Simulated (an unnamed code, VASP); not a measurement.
# LiHF2 (R-3m): VASP beside the unnamed code, part 2 of 2

Aim: how closely do two programs agree when they are given the same cell, functional and k mesh? The cell is taken from a series of runs on this material, whose earlier steps may have relaxed, scaled, displaced or heated it; both programs get it as it stands.

VASP 6.6.1 and the unnamed code.

So far. Step 2 (VASP: single point, HSE06): The run ends at a pressure of -1.26 GPa, with forces up to 0.29 eV/Å.

## Step 3: unnamed code: single point, HSE06

Level of this step: the unnamed code beside VASP: Kohn-Sham DFT, plane waves, HSE06 (unnamed code).

The unnamed code runs on its PAW soft_1 files.

The same cell, functional, mesh and smearing now go to the unnamed code.

File input.yaml:

```yaml
crystal:
  lattice:
    - [1.4951153848, 0.8632052866, 4.3794274492]
    - [-1.4951153848, 0.8632052866, 4.3794274492]
    - [0.0, -1.7264105231, 4.3794274591]
  atoms:
    - { symbol: Li, position: [1.0, 0.0, 0.0] }
    - { symbol: H, position: [0.5, 0.5, 0.5] }
    - { symbol: F, position: [0.4131129436, 0.4131129436, 0.4131129436] }
    - { symbol: F, position: [0.5868870564, 0.5868870564, 0.5868870564] }
basis:
  ecutwfc: 420
  xc_grid: 2
hamiltonian:
  xc: hse06
  pseudopotentials: { kind: paw, paw: { folder: soft_1 } }
kpoints:
  mp_grid: { grid: [7, 7, 7] }
scf:
  occupations: { method: fermi_dirac, width: 0.01 }
  max_iter: 150
output:
  forces: true
  stress: true
checkpoint:
  write: "../hse06.run"
  compress: false
  write_wavefunctions: false
  write_every: 100000
```

The run is started by

```sh
$ dft run input.yaml --threads 8 --pin off --max-ram 15073MiB --backend cpu --events-out ev --progress --plain --runs-dir out
```

Numbers of over 12 decimals in the logs are rounded to 6 here.

What it wrote:

```text
Warning: output.stress: scf.convergence.dr2_threshold = 1e-7 eV (the SCF's general default) is looser than the 4e-10 eV advised for a printed stress (1e-10 eV for each atom of the cell: 4). What an SCF threshold leaves in a stress goes as its square root, and in the free energy as the threshold itself, and one threshold admits the most on a small cell: [figures from the program's tests cut] Set scf.convergence.dr2_threshold to 4e-10 eV or tighter. The threshold is an SCF's pass mark: one that does not reach it within its budget of iterations ends unconverged, or closes short of it on a stop that the run arms, and scf.convergence.dr2_threshold's page says what that costs each kind of run
Warning: output.stress: scf.exx.energy_threshold = 1e-6 eV is looser than the 4e-8 eV advised for a stress under a hybrid functional (1e-8 eV for each atom of the cell: 4). Every SCF of the exchange loop can meet its threshold on dr2 while the loop round them stops early: no threshold on dr2 bounds what that leaves in the stress. Set scf.exx.energy_threshold to 4e-8 eV or tighter. The threshold is the loop's pass mark: a loop that does not reach it within its budget of cycles ends unconverged, and scf.exx.energy_threshold's page has the law
basis.fft_grid_basis auto: the FFT boxes are laid along the combinations [[1, 0, -1], [0, 1, -1], [0, 0, 1]] of the cell's own vectors, 2.990, 2.990 and 4.707 Å long. The dense box has 20×20×32 points. Along the cell's own vectors, as sized, it would have 32×32×32, 2.56 times as many. Of the 12 symmetry operations that the crystal satisfies within crystal.symmetry.tolerance (time reversal apart; of a slab, those that [...]
Engine: dft, aarch64-unknown-linux-gnu
Pseudopotentials: kind: paw
Pseudopotential: Li, paw, valence charge 3, recommended cutoff 420 eV (normal), soft_1/Li.paw
Pseudopotential: H, paw, valence charge 1, recommended cutoff 420 eV (normal), soft_1/H.paw
Pseudopotential: F, paw, valence charge 7, recommended cutoff 420 eV (normal), soft_1/F.paw
Functional definition: HSE06
  parameter a = 0.25
  parameter omega = 0.11/bohr
  exchange = pbe_x - a*pbe_x_sr(omega) + a*exact_x_sr(omega)
  correlation = pbe_c
Crystal: 4 atoms, lattice volume = 33.912 Å³
Basis set: ecut = 420 eV, 651 PW (Γ), FFT grids on a1−a3, a2−a3, a3, exchange–correlation on 40×40×64 points (8 copies of the dense FFT grid, shifted against one another)
Bands: 13, of which v1, the nominal top of the filled ones, is band 9 counted from 1 (8 counted from 0)
Symmetry: 12 space group operations
Space group: R-3m (ITA 166), of the structure as read, at distance tolerance 3.2e-5 Å
k-points: 44 of 343
Non-local potential: Li, projectors of the file, l = 0: 3, l = 1: 2, l = 2: 1
Non-local potential: H, projectors of the file, l = 0: 2, l = 1: 1
Non-local potential: F, projectors of the file, l = 0: 2, l = 1: 2, l = 2: 1
PAW form: soft (Blöchl's): semilocal exchange-correlation on the pseudo side does not see the compensation charge
PAW frozen core: F, regenerated for the run's functional, and the local potential with it (the file was generated under x = pbe(κ = 0.804, μ = 0.219515), c = pbe(β = 0.066725))
PAW one-centre angular grid: Li, 110 points (default); XC on 160 Gauss nodes
PAW one-centre angular grid: H, 110 points (default); XC on 64 Gauss nodes
PAW one-centre angular grid: F, 110 points (default); XC on 64 Gauss nodes
Initial density: superposition of atomic densities (chi_scale 0.1, normalization cell, long waves kept (reshape's long-wave potential 0.05 eV rms))
Initial wavefunctions: pseudopotential atomic-orbital guess
Functional: x = pbe(κ = 0.804, μ = 0.219515), c = pbe(β = 0.066725), warm-up for x = pbe(κ = 0.804, μ = 0.219515) + 0.25 (exact − pbe) at short range (hse, ω = 0.207870 Å⁻¹), c = pbe(β = 0.066725); HSE06 as pw.x's `hse` composes it (authors' and Libxc's form: `xc: wpbeh`)
SCF iter   1: F=—  HF=-1841.331431 eV  |F-HF|=—  |Δ(HF+E_count)|=         —  Δρ=6.79e-2  dr2=1.61e0  ethr=1.00e-1  ⟨swp⟩=6.2  Hψ=1909  notcnv=0
preconditioner: auto → none  [insulator: Δε(μ)=8.644 eV  Ē_g=20.913 eV  σ=0.010 eV  W_gap=1.00  n_scr=2 (ndim 8)  ℏωp=25.5 eV  f_vac=0.000  D(μ)=0.00/eV (n_scr^D=0)]
iter 2 solved again at ethr=8.84e-4 eV; its pass at ethr=8.94e-3 eV (dr2=1.59e-1 eV) is discarded
SCF iter   2: F=—  HF=-1841.006716 eV  |F-HF|=—  |Δ(HF+E_count)|=   3.25e-1  Δρ=3.06e-2  dr2=1.60e-1  ethr=8.84e-4  ⟨swp⟩=2.3  Hψ=2851  notcnv=0  defer=3
SCF iter   3: F=—  HF=-1841.014521 eV  |F-HF|=—  |Δ(HF+E_count)|=   7.80e-3  Δρ=1.33e-2  dr2=3.45e-2  ethr=8.84e-4  ⟨swp⟩=4.0  Hψ=1464  notcnv=0  defer=11
SCF iter   4: F=-1841.018228 eV  HF=-1841.018158 eV  |F-HF|=7.04e-5  |Δ(HF+E_count)|=   3.64e-3  Δρ=3.27e-3  dr2=1.29e-3  ethr=1.92e-4  ⟨swp⟩=3.6  Hψ=1537  notcnv=0  defer=7
SCF 1 stopped early in 4 iterations: F = -1841.018228 eV  dr2 = 1.29e-3
  greatest PAW one-centre occupation: 1.000 electrons in one spin orbital (limit 2), on the Li atom at site 0 (counted from 0), in its partial waves of l = 0
Initial density: handed on by an earlier stage of this run
Initial wavefunctions: those handed on with the density
Functional: x = pbe(κ = 0.804, μ = 0.219515) + 0.25 (exact − pbe) at short range (hse, ω = 0.207870 Å⁻¹), c = pbe(β = 0.066725); HSE06 as pw.x's `hse` composes it (authors' and Libxc's form: `xc: wpbeh`)
Exchange kernel: α = 0.2500, screened, ω = 0.2079 Å⁻¹, Wigner–Seitz truncation, v(0) = 1046.0174 eV·Å³, q-mesh 7×7×7, nearest image of the exchange supercell L = 20.93 Å, pair-density grid 18×18×30, without the augmentation charges, whose exchange is taken in its separable form by FFT convolution over the k-point mesh (the finest that the files' search goes to), smooth part of the exact exchange by density-matrix convolution
Frozen-core exchange: fock
SCF iter   1: F=—  HF=-1840.759889 eV  |F-HF|=—  |Δ(HF+E_count)|=         —  Δρ=8.26e-3  dr2=1.69e-2  ethr=7.19e-5  ⟨swp⟩=5.0  Hψ=2217  notcnv=0
preconditioner: auto → none  [insulator: Δε(μ)=10.584 eV  Ē_g=23.847 eV  σ=0.010 eV  W_gap=1.00  n_scr=2 (ndim 8)  ℏωp=25.5 eV  f_vac=0.091  D(μ)=0.00/eV (n_scr^D=0)]
SCF iter   2: F=—  HF=-1840.756751 eV  |F-HF|=—  |Δ(HF+E_count)|=   3.14e-3  Δρ=4.20e-3  dr2=2.57e-3  ethr=7.19e-5  ⟨swp⟩=2.7  Hψ=1182  notcnv=0
SCF iter   3: F=—  HF=-1840.761345 eV  |F-HF|=—  |Δ(HF+E_count)|=   4.59e-3  Δρ=1.22e-3  dr2=3.93e-4  ethr=1.11e-5  ⟨swp⟩=4.4  Hψ=1571  notcnv=0  defer=13
SCF iter   4: F=—  HF=-1840.761222 eV  |F-HF|=—  |Δ(HF+E_count)|=   1.23e-4  Δρ=1.34e-4  dr2=5.32e-6  ethr=1.96e-6  ⟨swp⟩=3.2  Hψ=1471  notcnv=0
SCF iter   5: F=-1840.761244 eV  HF=-1840.761250 eV  |F-HF|=5.45e-6  |Δ(HF+E_count)|=   2.78e-5  Δρ=8.82e-5  dr2=1.54e-6  ethr=1.51e-8  ⟨swp⟩=4.1  Hψ=1621  notcnv=0  defer=2
SCF 2 stopped early in 5 iterations: F = -1840.761244 eV  dr2 = 1.54e-6
  Residual-converged pass: ⟨swp⟩=3.0  Hψ=1211  notcnv=0  max |occ|·‖R‖ = 6.5e-6 eV (tolerance 6.7e-6 eV)  dr2=1.55e-6  dr2_onsite=1.30e-7  max |Δocc| = 0.0e0
  greatest PAW one-centre occupation: 0.999 electrons in one spin orbital (limit 2), on the Li atom at site 0 (counted from 0), in its partial waves of l = 0
hybrid outer 1: dexx = +5.251e-3 eV, tail = 1.28e-5 eV
Exchange kernel: α = 0.2500, screened, ω = 0.2079 Å⁻¹, Wigner–Seitz truncation, v(0) = 1046.0174 eV·Å³, q-mesh 7×7×7, nearest image of the exchange supercell L = 20.93 Å, pair-density grid 18×18×30, without the augmentation charges, whose exchange is taken in its separable form by FFT convolution over the k-point mesh (the finest that the files' search goes to), smooth part of the exact exchange by density-matrix convolution
Frozen-core exchange: fock
SCF iter   1: F=—  HF=-1840.761440 eV  |F-HF|=—  |Δ(HF+E_count)|=         —  Δρ=5.77e-5  dr2=6.16e-7  ethr=3.56e-7  ⟨swp⟩=4.8  Hψ=1438  notcnv=0
preconditioner: auto → none  [insulator: Δε(μ)=10.555 eV  Ē_g=23.809 eV  σ=0.010 eV  W_gap=1.00  n_scr=2 (ndim 8)  ℏωp=25.5 eV  f_vac=0.111  D(μ)=0.00/eV (n_scr^D=0)]
SCF iter   2: F=—  HF=-1840.761440 eV  |F-HF|=—  |Δ(HF+E_count)|=   3.98e-8  Δρ=2.16e-5  dr2=7.37e-8  ethr=2.72e-9  ⟨swp⟩=3.2  Hψ=1243  notcnv=0
SCF iter   3: F=—  HF=-1840.761440 eV  |F-HF|=—  |Δ(HF+E_count)|=   9.44e-8  Δρ=1.97e-5  dr2=5.29e-8  ethr=3.51e-10  ⟨swp⟩=3.9  Hψ=1466  notcnv=0  defer=6
SCF iter   4: F=—  HF=-1840.761440 eV  |F-HF|=—  |Δ(HF+E_count)|=   2.04e-8  Δρ=3.39e-6  dr2=2.31e-9  ethr=2.84e-10  ⟨swp⟩=3.1  Hψ=1219  notcnv=0  defer=1
SCF iter   5: F=-1840.761440 eV  HF=-1840.761440 eV  |F-HF|=4.57e-10  |Δ(HF+E_count)|=   3.34e-9  Δρ=1.62e-6  dr2=5.22e-10  ethr=1.02e-11  ⟨swp⟩=3.8  Hψ=1267  notcnv=0  defer=24
SCF 3 converged in 5 iterations: F = -1840.761440 eV  dr2 = 5.22e-10
  Residual-converged pass: ⟨swp⟩=2.9  Hψ=1066  notcnv=0  max |occ|·‖R‖ = 6.2e-7 eV (tolerance 6.3e-7 eV)  dr2=5.13e-10  dr2_onsite=3.51e-11  max |Δocc| = 0.0e0
hybrid outer 2: dexx = +1.560e-7 eV, tail = 5.35e-9 eV, Δε = 2.28e-3 eV (about 5.60e-5 eV left of the loop's levels), ΔF = 4.45e-3 eV/Å (tail 6.45e-4)
hybrid SCF converged: 2 outer / 10 inner (+4 warm-up), last move |dexx| = 1.56e-7 eV, tail = 5.35e-9 eV
Stability not checked: this state was not tested for a lower state beside it, because the functional holds exact exchange (a hybrid, or Hartree-Fock), whose exchange loop this test does not read (fock_operator; see scf.lower_state_search)
Free energy (F): -1840.761440 eV
Frozen-core exchange: fock
Harris-Foulkes:  -1840.761440 eV  (|F-HF|=4.57e-10)
Internal energy: -1840.761440 eV  (E = F + TS)
E sigma→0 (E₀):  -1840.761440 eV
Fermi energy:    2.385768 eV
--- Per-component energies (eV) ---
  E_band       = -243.785079
  E_kinetic    = 429.733046
  E_local      = -1396.399957  (includes V_loc(G=0)·N_el)
  E_nonlocal   = 152.950813
  E_hartree    = 500.947539
  E_xc         = -138.487564
  E_vxc        = -176.230767  (∫ρ·V_xc dr)
  E_exx        = -66.753703  (= α·E_x^exact, valence–valence)
  E_paw        = -402.843756  (= ΣΔE_a)
  E_vpaw       = -122.228136  (= ΣTr[D̂ρ^β])
  E_aug_tail   = 0.000999  (compensation charges beyond the density's cutoff)
  E_ewald      = -919.848464
  E_core_change = -0.060396  (= ΣΔE_core)
  E_smearing   = -0.000000  (= −TS)
  E_closure    = 0.000000  (closes the sum)
  Σ components = -1840.761440   (vs F -1840.761440, Δ=-2.27e-13)
--- Forces (eV/Å), atoms counted from 1 ---
  atom   1  Li     0.00000000    -0.00000000    -0.00000000
  atom   2  H     -0.00000000     0.00000000     0.00000000
  atom   3  F      0.00000000     0.00000000     0.34776834
  atom   4  F      0.00000000    -0.00000000    -0.34776834
  max |Σ_I F_I| component: 5.78e-19 eV/Å
--- Stress (GPa, compression-positive) ---
        0.416583       0.000000       0.000000
        0.000000       0.416583      -0.000000
        0.000000      -0.000000      -3.054418
  P = ⅓ Tr σ = -0.7404 GPa (-7.404 kbar)
--- Band table (eV; the first three rows and the last of 44) ---
  k-point 0: bands = ["-45.4167", "-25.4340", "-23.9677", "-8.6453", "-3.3189", "-3.3189", "-3.1156", "-3.1156", "-2.9151", "7.6509"]
  k-point 1: bands = ["-45.4120", "-25.3792", "-23.9457", "-8.5510", "-3.7934", "-3.3903", "-3.3635", "-3.1860", "-2.9226", "8.2541"]
  k-point 2: bands = ["-45.4013", "-25.2515", "-23.8976", "-8.3377", "-4.6610", "-3.8741", "-3.5349", "-3.3535", "-3.0377", "9.6159"]
  k-point 43: bands = ["-45.4118", "-25.1409", "-24.2617", "-7.5332", "-4.4395", "-3.9058", "-3.6153", "-3.1001", "-2.9450", "9.2347"]
  guard bands above this table: 3 of the run's 13 bands. The solve was not asked for them (output.publish_guard_bands: true or output.eigenvalues: true publishes all)
```

It took 8.3 s on 8 threads of Arm Neoverse V1, shared host; peak memory 1.6 GiB.

The run ends at a pressure of -0.74 GPa, with forces up to 0.35 eV/Å.

## Step 4: Differences

Known differences besides the potentials themselves: exact exchange at q = 0 is treated differently, which shows on coarse meshes; VASP keeps PBE cores, the unnamed code makes them for the functional; the cutoff is 420 eV in the unnamed code and 650 eV in VASP; VASP takes a coarser grid for exact exchange (PRECFOCK = Fast). Total energies have different zeros and are not compared.

Both answers:

| quantity | unnamed code | VASP | difference |
| --- | --- | --- | --- |
| pressure (GPa) | -0.74 | -1.26 | +0.52 |
| gap on the k mesh (eV) | 10.555 | 10.525 | +0.030 |

Forces (eV/Å; atoms numbered as in POSCAR):

| atom | unnamed code x, y, z | VASP x, y, z |
| --- | --- | --- |
| Li1 | 0.000, 0.000, 0.000 | 0.000, 0.000, 0.000 |
| H2 | 0.000, 0.000, 0.000 | 0.000, 0.000, 0.000 |
| F3 | 0.000, 0.000, 0.348 | 0.000, 0.000, 0.294 |
| F4 | 0.000, 0.000, -0.348 | 0.000, 0.000, -0.294 |

The forces differ by 22 meV/Å r.m.s., which is 18.4 % of the r.m.s. force of 0.120 eV/Å (both taken over all components). A gap on the mesh is an upper bound, since the band edges may lie between its points.

## Step 5: Outcome

| Item | Value |
| --- | --- |
| r.m.s. force difference (single point, HSE06) | 22 meV/Å |
| difference in pressure (single point, HSE06) | 0.52 GPa |

**Reading.** The r.m.s. force difference is 22 meV/Å (single point, HSE06), beyond the 12 meV/Å picked in this series as the mark of a large difference. What causes the difference of the single point, HSE06 pair stays open here. Such differences can come from data sets, numerical settings and the points named under the comparisons, not from the functional's error against experiment.

[Lines on the potential files, build, host, timing and source positions are cut from VASP's logs without a mark.]

[Logs are printed without paths, hosts, clocks, repeated set-up lines and the standing remarks that a program may print on its own settings, such as how far it seeks lower states.]

[Hosts, paths, dates, database ids (printed as entryN), source tags and the programs' standing remarks are cut or masked in the printed files.]

[VASP runs that did not converge can be left out without a line of their own.]
